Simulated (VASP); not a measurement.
# A VASP study of Nb2Cu3O8 (LDA): structure first, properties next, part 3 of 6

Aim: relax Nb2Cu3O8 with LDA, compute its properties on that cell and hold them against experiment. The start is a computed cell from the Materials Project.

VASP 6.6.1; LDA, no spin polarisation; plane waves and PAW (Nb_sv, Cu, O).

Still holding for the runs below: This run has no spin polarisation, although Cu can carry a moment. Its electron count is odd, so without a moment it is a metal by construction. The k-mesh is coarse for a metal. Oxides and halides of Cu are often magnetic insulators, and a metal at this level, without U or exact exchange, may be an artefact.

So far. Step 3 (Full relaxation (LDA)): It ends with a largest force of 0.007 eV/Å and a pressure of -0.02 GPa.

**4. Second relaxation**

The basis stayed that of the start cell while the cell moved. A rerun from the cell reached resets it; the error of the finite cutoff stays.

Input file INCAR:

```
SYSTEM = Nb2Cu3O8
PREC = Accurate
ENCUT = 520
EDIFF = 1E-06
NELM = 100
ISMEAR = 0
SIGMA = 0.05
LREAL = .FALSE.
ALGO = Normal
GGA = CA
NBANDS = 66
LASPH = .TRUE.
LORBIT = 11
LWAVE = .FALSE.
LCHARG = .FALSE.
KPAR = 8
IBRION = 2
NSW = 60
ISIF = 3
EDIFFG = -0.01
```

Input file POSCAR:

```
Nb2Cu3O8
1.0
    5.1697097162      0.0199800688     -0.0561104239
    2.1717378808      4.9275240061     -0.0161874617
    0.8142109711      1.4986574467      5.5905710105
Nb Cu O
2 3 8
Direct
    0.7788700959      0.4633087257      0.3486995429
    0.2211299041      0.5366912743      0.6513004571
    0.0000000000      0.0000000000      0.0000000000
    0.5454367150      0.9263163861      0.7603035232
    0.4545632850      0.0736836139      0.2396964768
    0.7636097295      0.8024417003      0.0907612954
    0.2363902705      0.1975582997      0.9092387046
    0.7404988084      0.2442264772      0.1693401742
    0.2595011916      0.7557735228      0.8306598258
    0.6376127278      0.2630545038      0.6394391332
    0.3623872722      0.7369454962      0.3605608668
    0.8262860872      0.6832949639      0.5987529352
    0.1737139128      0.3167050361      0.4012470648
```

Input file KPOINTS:

```
Automatic mesh
0
Gamma
5 5 4
0 0 0
```

PAW data sets: Nb_sv, Cu and O (LDA family, release 64).

Command:

```console
$ mpirun -np 8 vasp_std
```

Output:

```text
[... set-up lines as in an earlier step ...]
 entering main loop
       N       E                     dE             d eps       ncg     rms          rms(c)
DAV:   1     0.172690345059E+04    0.17269E+04   -0.49483E+04  6804   0.215E+03
DAV:   2     0.238703398402E+03   -0.14882E+04   -0.14019E+04  7014   0.689E+02
DAV:   3    -0.883628278069E+02   -0.32707E+03   -0.31194E+03  9364   0.314E+02
DAV:   4    -0.126134031294E+03   -0.37771E+02   -0.36961E+02 11086   0.113E+02
DAV:   5    -0.128350878830E+03   -0.22168E+01   -0.21973E+01 12776   0.286E+01    0.350E+01
DAV:   6    -0.112568118432E+03    0.15783E+02   -0.26209E+02 11256   0.188E+02    0.205E+01
DAV:   7    -0.104793009226E+03    0.77751E+01   -0.50392E+01 10792   0.106E+02    0.108E+01
DAV:   8    -0.105364241016E+03   -0.57123E+00   -0.24632E+01 12344   0.714E+01    0.117E+01
DAV:   9    -0.104373721832E+03    0.99052E+00   -0.68837E+00 11016   0.471E+01    0.543E+00
DAV:  10    -0.104140501640E+03    0.23322E+00   -0.23757E+00 10480   0.177E+01    0.317E+00
DAV:  11    -0.104107121701E+03    0.33380E-01   -0.88490E-01 11880   0.768E+00    0.162E+00
DAV:  12    -0.104094581136E+03    0.12541E-01   -0.29114E-01 11544   0.473E+00    0.133E+00
DAV:  13    -0.104100677158E+03   -0.60960E-02   -0.29654E-01  9904   0.565E+00    0.163E+00
DAV:  14    -0.104087562054E+03    0.13115E-01   -0.12039E-01  9760   0.341E+00    0.247E-01
DAV:  15    -0.104085338860E+03    0.22232E-02   -0.12536E-02 11472   0.848E-01    0.336E-01
DAV:  16    -0.104084820124E+03    0.51874E-03   -0.41162E-03 11024   0.525E-01    0.181E-02
DAV:  17    -0.104084790089E+03    0.30035E-04   -0.65329E-04 10728   0.201E-01    0.125E-01
DAV:  18    -0.104084732382E+03    0.57707E-04   -0.32370E-04 10384   0.164E-01    0.278E-02
DAV:  19    -0.104084719771E+03    0.12611E-04   -0.10323E-05  7080   0.475E-02    0.301E-02
DAV:  20    -0.104084717879E+03    0.18925E-05   -0.43130E-06  5160   0.195E-02    0.201E-02
DAV:  21    -0.104084716175E+03    0.17039E-05   -0.22873E-06  4848   0.186E-02    0.121E-02
DAV:  22    -0.104084715431E+03    0.74409E-06   -0.16393E-06  4816   0.146E-02
   1 F= -.10408472E+03 E0= -.10407983E+03  d E =-.104085E+03
 curvature:   0.00 expect dE= 0.000E+00 dE for cont linesearch  0.000E+00
 trial: gam= 0.00000 g(F)=  0.158E-04 g(S)=  0.323E-04 ort = 0.000E+00 (trialstep = 0.100E+01)
 search vector abs. value=  0.481E-04
 reached required accuracy - stopping structural energy minimisation
```

It took 1.9 min on 8 MPI ranks of Intel Xeon Platinum 8259CL at 2.50GHz (Skylake/Cascade Lake), shared host; peak memory 4.1 GiB.

OUTCAR, selected parts (step 4):

```text
  LATTYP: Found a triclinic cell.
 ALAT       =     5.7509491795
 B/A-ratio  =     2.1993029393
 C/A-ratio  =     0.8989912197
 COS(alpha) =     0.0023050158
 COS(beta)  =     0.5180432807
 COS(gamma) =     0.7682447232

The static configuration has the point symmetry S_2 .

 Found     51 irreducible k-points:

   dimension x,y,z NGX =    40 NGY =   40 NGZ =   48
   dimension x,y,z NGXF=    80 NGYF=   80 NGZF=   96

   ENCUT  =  520.0 eV  38.22 Ry    6.18 a.u.   9.61 10.01 10.87*2*pi/ulx,y,z

   NELECT =     107.0000    total number of electrons

 E-fermi :   5.4186

 k-point     1 :       0.0000    0.0000    0.0000
  band No.  band energies     occupation
    ...
     50       4.3467      2.00000
     51       4.7719      2.00000
     52       5.0360      2.00000
     53       5.2757      1.99995
     54       5.3684      1.84374
     55       5.5211      0.00375
     56       7.9242      0.00000
     57       8.1797      0.00000
     58       8.4014      0.00000
     59       8.4502      0.00000
    ...

 k-point     2 :       0.2000   -0.0000   -0.0000
  band No.  band energies     occupation
    ...
     49       4.1401      2.00000
     50       4.3178      2.00000
     51       4.7546      2.00000
     52       4.9314      2.00000
     53       5.1121      2.00000
     54       5.5524      0.00015
     55       5.7679      0.00000
     56       7.9330      0.00000
     57       8.0590      0.00000
     58       8.3198      0.00000
    ...

  Total        0.0359065      0.0411835      0.0622646     -0.0036165      0.0267530      0.0137997
  in kB        0.4041678      0.4635654      0.7008573     -0.0407074      0.3011342      0.1553307
  external PRESSURE =       0.5228635 kB  Pullay stress =       0.0000000 kB

  energy-cutoff  :      520.00
  volume of cell :      142.34
      direct lattice vectors                 reciprocal lattice vectors
     5.169709716  0.019980069 -0.056110424     0.193706731 -0.085391035 -0.005320787
     2.171737881  4.927524006 -0.016187462    -0.001375526  0.203369488 -0.054316675
     0.814210971  1.498657447  5.590571010     0.001940178 -0.000268182  0.178661929

 POSITION                                       TOTAL-FORCE (eV/Angst)
 -----------------------------------------------------------------------------------
      5.31663      2.82111      1.89823         0.000725     -0.000864      0.001872
      2.83903      3.62505      3.62005        -0.000725      0.000864     -0.001872
      0.00000      0.00000      0.00000        -0.000000      0.000000      0.000000
      5.45051      5.71478      4.20493         0.004732     -0.000732     -0.000744
      2.70515      0.73138      1.31334        -0.004732      0.000732      0.000744
      5.76423      4.10533      0.45157        -0.000512     -0.005463      0.003992
      2.39143      2.34083      5.06670         0.000512      0.005463     -0.003992
      4.49644      1.47201      0.90121        -0.004358      0.000771      0.003634
      3.65922      4.97415      4.61707         0.004358     -0.000771     -0.003634
      4.38820      2.26725      3.53479         0.001379      0.004502     -0.001160
      3.76746      4.17891      1.98348        -0.001379     -0.004502      0.001160
      6.24311      4.28079      3.28995         0.000257     -0.001321     -0.005576
      1.91255      2.16537      2.22833        -0.000257      0.001321      0.005576
 -----------------------------------------------------------------------------------
    total drift:                                0.000000     -0.000000      0.000000

  FREE ENERGIE OF THE ION-ELECTRON SYSTEM (eV)
  ---------------------------------------------------
  free  energy   TOTEN  =      -104.0847154308 eV

  energy  without entropy=     -104.0749378529  energy(sigma->0) =     -104.07982664

 total charge
# of ion       s       p       d       tot
------------------------------------------
    1        2.219   6.138   2.193  10.550
    2        2.219   6.138   2.193  10.550
    3        0.415   0.489   9.110  10.014
    4        0.356   0.417   9.163   9.936
    5        0.356   0.417   9.163   9.936
    6        1.563   3.441   0.000   5.003
    7        1.563   3.441   0.000   5.003
    8        1.563   3.451   0.000   5.014
    9        1.563   3.451   0.000   5.014
   10        1.562   3.466   0.000   5.027
   11        1.562   3.466   0.000   5.027
   12        1.559   3.470   0.000   5.029
   13        1.559   3.470   0.000   5.029
--------------------------------------------------
tot         18.058  41.252  31.823  91.133

[... 3 parts as in an earlier step ...]

[... 7 further parts left out ...]
```

Little changed from the start: no atom moved by 0.005 Å and no cell edge by 0.1 %.

Numbers from this step:

- free energy (TOTEN): -104.0847 eV
- energy at zero smearing: -104.0798 eV
- Fermi energy: 5.419 eV
- pressure: 0.05229 GPa
- SCF cycles over all ionic steps: 22

It ends with a largest force of 0.007 eV/Å and a pressure of 0.05 GPa. The volume moved by under 0.01 %: the run met its threshold at the first step.

**5. Density, ELF and potential (LDA)**

The relaxed cell gets a fresh self-consistent run, on a basis set for its own volume, to fix the density and to check the remaining stress.

Changes to INCAR since step 4:

```diff
@@ -14,7 +14,5 @@
 LWAVE = .FALSE.
-LCHARG = .FALSE.
-KPAR = 8
-IBRION = 2
-NSW = 60
-ISIF = 3
-EDIFFG = -0.01
+LCHARG = .TRUE.
+ISIF = 2
+LELF = .TRUE.
+LVHAR = .TRUE.
```

POSCAR is that of step 4.

KPOINTS is that of step 4.

Command:

```console
$ mpirun -np 8 vasp_std
```

Output:

```text
[banner, memory and clock lines left out]
running    8 mpi-ranks, on    1 nodes
 distrk:  each k-point on    8 cores,    1 groups
 distr:  one band on    1 cores,    8 groups

 POSCAR found type information on POSCAR NbCuO
 POSCAR found :  3 types and      13 ions
 [... a notice as in an earlier step ...]

 LDA part: xc-table for (Slater(with rela. corr.)+CA(PZ))
 , standard interpolation
|                                                                             |
|           W    W    AA    RRRRR   N    N  II  N    N   GGGG   !!!           |
|           W    W   A  A   R    R  NN   N  II  NN   N  G    G  !!!           |
|           W    W  A    A  R    R  N N  N  II  N N  N  G       !!!           |
|           W WW W  AAAAAA  RRRRR   N  N N  II  N  N N  G  GGG   !            |
|           WW  WW  A    A  R   R   N   NN  II  N   NN  G    G                |
|           W    W  A    A  R    R  N    N  II  N    N   GGGG   !!!           |
|                                                                             |
|     The number of bands has been changed from the values supplied in        |
|     The orbitals not found in the WAVECAR file will be initialized with     |
|     random numbers, which is usually adequate. For correlated               |
|     calculations, however, you should redo the groundstate calculation.     |
|     I found NBANDS = 66. Now, NBANDS = 72.                                  |
|                                                                             |

 POSCAR, INCAR and KPOINTS ok, starting setup
 FFT: planning ... GRIDC
 FFT: planning ... GRID_SOFT
 FFT: planning ... GRID
 WAVECAR not read
 entering main loop
       N       E                     dE             d eps       ncg     rms          rms(c)
DAV:   1     0.170341854782E+04    0.17034E+04   -0.48275E+04  7496   0.198E+03
DAV:   2     0.227740025435E+03   -0.14757E+04   -0.13541E+04  7568   0.650E+02
DAV:   3    -0.907919865955E+02   -0.31853E+03   -0.30000E+03  9688   0.288E+02
DAV:   4    -0.126304143842E+03   -0.35512E+02   -0.34553E+02 12016   0.101E+02
DAV:   5    -0.128370166072E+03   -0.20660E+01   -0.20526E+01 13736   0.248E+01    0.350E+01
DAV:   6    -0.112925765202E+03    0.15444E+02   -0.22436E+02 12312   0.172E+02    0.202E+01
DAV:   7    -0.104913438071E+03    0.80123E+01   -0.45751E+01 11856   0.967E+01    0.108E+01
DAV:   8    -0.105342662307E+03   -0.42922E+00   -0.22267E+01 13320   0.634E+01    0.116E+01
DAV:   9    -0.104359592898E+03    0.98307E+00   -0.64208E+00 12056   0.414E+01    0.531E+00
DAV:  10    -0.104132112462E+03    0.22748E+00   -0.20003E+00 11312   0.152E+01    0.282E+00
DAV:  11    -0.104097084185E+03    0.35028E-01   -0.54947E-01 12648   0.603E+00    0.102E+00
DAV:  12    -0.104085980702E+03    0.11103E-01   -0.75613E-02 11464   0.210E+00    0.460E-01
DAV:  13    -0.104087280212E+03   -0.12995E-02   -0.40997E-02 11776   0.189E+00    0.700E-01
DAV:  14    -0.104085700474E+03    0.15797E-02   -0.34148E-02 10976   0.177E+00    0.332E-01
DAV:  15    -0.104085159483E+03    0.54099E-03   -0.11378E-02 10976   0.912E-01    0.260E-01
DAV:  16    -0.104084783562E+03    0.37592E-03   -0.26673E-03 12696   0.366E-01    0.209E-02
DAV:  17    -0.104084744920E+03    0.38642E-04   -0.33027E-04 12304   0.130E-01    0.781E-02
DAV:  18    -0.104084720977E+03    0.23943E-04   -0.16832E-04 10104   0.109E-01    0.745E-03
DAV:  19    -0.104084716748E+03    0.42286E-05   -0.87757E-06  6272   0.271E-02    0.180E-02
DAV:  20    -0.104084715642E+03    0.11061E-05   -0.55624E-06  4944   0.196E-02    0.495E-03
DAV:  21    -0.104084715393E+03    0.24892E-06   -0.55937E-07  4920   0.770E-03
   1 F= -.10408472E+03 E0= -.10407983E+03  d E =-.977825E-02
```

Wall time 2.1 min (8 MPI ranks); peak memory 1.8 GiB.

From OUTCAR (step 5):

```text
The static configuration has the point symmetry S_2 .

 Found     51 irreducible k-points:

   k-points           NKPTS =     51   k-points in BZ     NKDIM =     51   number of bands    NBANDS=     72

   NELECT =     107.0000    total number of electrons

 E-fermi :   5.4186

 k-point     1 :       0.0000    0.0000    0.0000
  band No.  band energies     occupation
    ...
     50       4.3467      2.00000
     51       4.7720      2.00000
     52       5.0361      2.00000
     53       5.2758      1.99995
     54       5.3685      1.84360
     55       5.5211      0.00375
     56       7.9243      0.00000
     57       8.1797      0.00000
     58       8.4014      0.00000
     59       8.4502      0.00000
    ...

 k-point     2 :       0.2000   -0.0000   -0.0000
  band No.  band energies     occupation
    ...
     49       4.1402      2.00000
     50       4.3179      2.00000
     51       4.7547      2.00000
     52       4.9314      2.00000
     53       5.1122      2.00000
     54       5.5524      0.00015
     55       5.7679      0.00000
     56       7.9330      0.00000
     57       8.0590      0.00000
     58       8.3198      0.00000
    ...

  Total        0.0371503      0.0433549      0.0640583     -0.0041830      0.0263125      0.0141755
  in kB        0.4181677      0.4880072      0.7210469     -0.0470843      0.2961760      0.1595612
  external PRESSURE =       0.5424072 kB  Pullay stress =       0.0000000 kB

 POSITION                                       TOTAL-FORCE (eV/Angst)
 -----------------------------------------------------------------------------------
      5.31663      2.82111      1.89823         0.000924     -0.000879      0.001959
      2.83903      3.62505      3.62005        -0.000924      0.000879     -0.001959
      0.00000      0.00000      0.00000        -0.000000      0.000000     -0.000000
      5.45051      5.71478      4.20493         0.004656     -0.000691     -0.000698
      2.70515      0.73138      1.31334        -0.004656      0.000691      0.000698
      5.76423      4.10533      0.45157         0.000190     -0.005543      0.004291
      2.39143      2.34083      5.06670        -0.000190      0.005543     -0.004291
      4.49644      1.47201      0.90121        -0.003905      0.000881      0.003550
      3.65922      4.97415      4.61707         0.003905     -0.000881     -0.003550
      4.38820      2.26725      3.53479         0.001828      0.005031     -0.001278
      3.76746      4.17891      1.98348        -0.001828     -0.005031      0.001278
      6.24311      4.28079      3.28995         0.000642     -0.001927     -0.005850
      1.91255      2.16537      2.22833        -0.000642      0.001927      0.005850
 -----------------------------------------------------------------------------------
    total drift:                                0.000000      0.000000      0.000000

  FREE ENERGIE OF THE ION-ELECTRON SYSTEM (eV)
  ---------------------------------------------------
  free  energy   TOTEN  =      -104.0847153930 eV

  energy  without entropy=     -104.0749371467  energy(sigma->0) =     -104.07982627

[... 8 parts as in an earlier step ...]

[... 5 further parts left out ...]
```

This step gave:

- SCF cycles: 21
- bands: 72
- pressure: 0.05424 GPa

Valence electrons inside each PAW sphere by angular momentum. Sphere charges, by row:

```tsv
atom	s (e)	p (e)	d (e)	tot (e)
Nb1	2.219	6.138	2.193	10.55
Nb2	2.219	6.138	2.193	10.55
Cu3	0.415	0.489	9.11	10.01
Cu4	0.356	0.417	9.163	9.936
Cu5	0.356	0.417	9.163	9.936
O6	1.563	3.441	0	5.003
O7	1.563	3.441	0	5.003
O8	1.563	3.451	0	5.014
O9	1.563	3.451	0	5.014
O10	1.562	3.466	0	5.027
O11	1.562	3.466	0	5.027
O12	1.559	3.47	0	5.029
O13	1.559	3.47	0	5.029
```

Electrostatic potential energy in the bc plane at fractional x = 0.221, with atoms of Nb and O within 0.2 Å of it. With pseudopotentials it is smooth inside the atoms' cores, unlike the true potential.

Values in eV, 16 rows by 15 columns, each cell a mean:
```
 -1 -16 -49 -52 -26   2   3   4   4   3  -2  -7  -2  -1  -1
  1 -10 -46 -54 -44  -4  -1  -1   0  -1 -27 -46 -32  -5   0
  2   0 -15 -34 -26  -7 -13 -19 -14  -7 -31 -53 -51 -17   1
  4   3   2  -2  -4 -14 -39 -52 -49 -31 -17 -36 -38 -12   2
  4   4   4   2  -1 -20 -53 -64 -64 -57 -26  -8  -5   1   4
  5   5   4   3   0 -15 -50 -64 -65 -65 -41  -9   1   4   5
  5   5   5   3   1  -5 -30 -56 -64 -62 -40 -10   1   4   5
  5   5   3  -3  -8  -3  -7 -25 -40 -40 -22  -5   1   4   5
  5   4  -1 -28 -49 -30  -5  -3  -6  -8  -5  -3   1   4   5
  4   3  -1 -28 -55 -48 -12   1   2   1   0  -5  -4   2   4
  3   2   1  -7 -29 -31  -7   3   5   4   3  -1  -3   1   4
  3   2   0   0  -1  -2   2   5   5   5   5   3   2   3   4
  3   2   1   1   2   3   5   5   6   6   5   5   4   4   4
  3   3   2   2   3   4   5   5   6   6   5   4   3   3   3
  2   2   2   2   4   5   5   5   6   6   5   4   2   1   1
  0  -3 -15 -12   1   4   5   5   5   5   4   3   1  -1  -1
```
Columns run along b (5.4 Å; values clipped at the 3rd and 97th percentile), rows up along c (5.8 Å). Atoms in or near the plane, at fractional coordinates: Nb at (0.54, 0.65), O at (0.20, 0.91), O at (0.76, 0.83).

Valence density in the bc plane at fractional x = 0.221, with atoms of Nb and O within 0.2 Å of it. It is the smooth field of the valence electrons, not physical close to the nuclei.

Ten even steps from '_' (0.0 e/Å³) to '@' (6.9 e/Å³), each cell a mean:
```
__::##%%--__________......____
__..**@@++..________--**==..__
____::==--..______..==%%##::__
______......::----::::++++::__
__________..--##%%==......____
____________--%%@@##::________
____________..==**++::________
______......__..::::..________
____..--**==..________..______
______--%%**::________....____
______..--==..________....____
__________..__________________
______________________________
______________________________
______________________________
__..::::______________________
```
Columns run along b (5.4 Å), rows up along c (5.8 Å). Atoms in or near the plane, at fractional coordinates: Nb at (0.54, 0.65), O at (0.20, 0.91), O at (0.76, 0.83).

ELF in the bc plane at fractional x = 0.221, with atoms of Nb and O within 0.2 Å of it. It is the smooth field of the valence electrons, not physical close to the nuclei.

Ten even steps from '_' (0.01) to '@' (0.82), each cell a mean:
```
==@@%%##@@%%::__--##@@@@##::..
::%%%%**@@%%--..--%%@@%%@@##..
..++@@@@@@**------**@@##%%@@==
....++####--++%%##==##@@@@@@++
____..::::--##%%%%##==##@@%%++
______....::##%%%%%%**::====::
__..--++==::++%%%%%%**....____
__::##@@@@##--==****--::::..__
__--%%@@@@@@%%::..::==##%%**..
__::**@@##%%@@++..::##@@@@%%--
....--##@@@@@@**....##@@@@%%++
......--**%%##==____==##%%##--
__......::----::______::--::..
__......______________________
..==++==::__________..........
--%%@@@@%%==..__..==++==::....
```
Columns run along b (5.4 Å), rows up along c (5.8 Å). Atoms in or near the plane, at fractional coordinates: Nb at (0.54, 0.65), O at (0.20, 0.91), O at (0.76, 0.83).

In this run the pressure is 0.05 GPa, small enough to go on.

(Part 3 of 6 ends here.)

[Lines on the potential files, build, host, timing and source positions are cut from VASP's logs without a mark.]

[Logs are printed without paths, hosts, clocks, repeated set-up lines and the standing remarks that a program may print on its own settings, such as how far it seeks lower states.]

[Hosts, paths, dates, database ids (printed as entryN), source tags and the programs' standing remarks are cut or masked in the printed files.]

[A measured line is paired with the nearest computed mode of its activity, which favours agreement.]

[In band tables of VASP the shares of atoms and orbitals are scaled to a sum of 1 inside the atoms' spheres.]
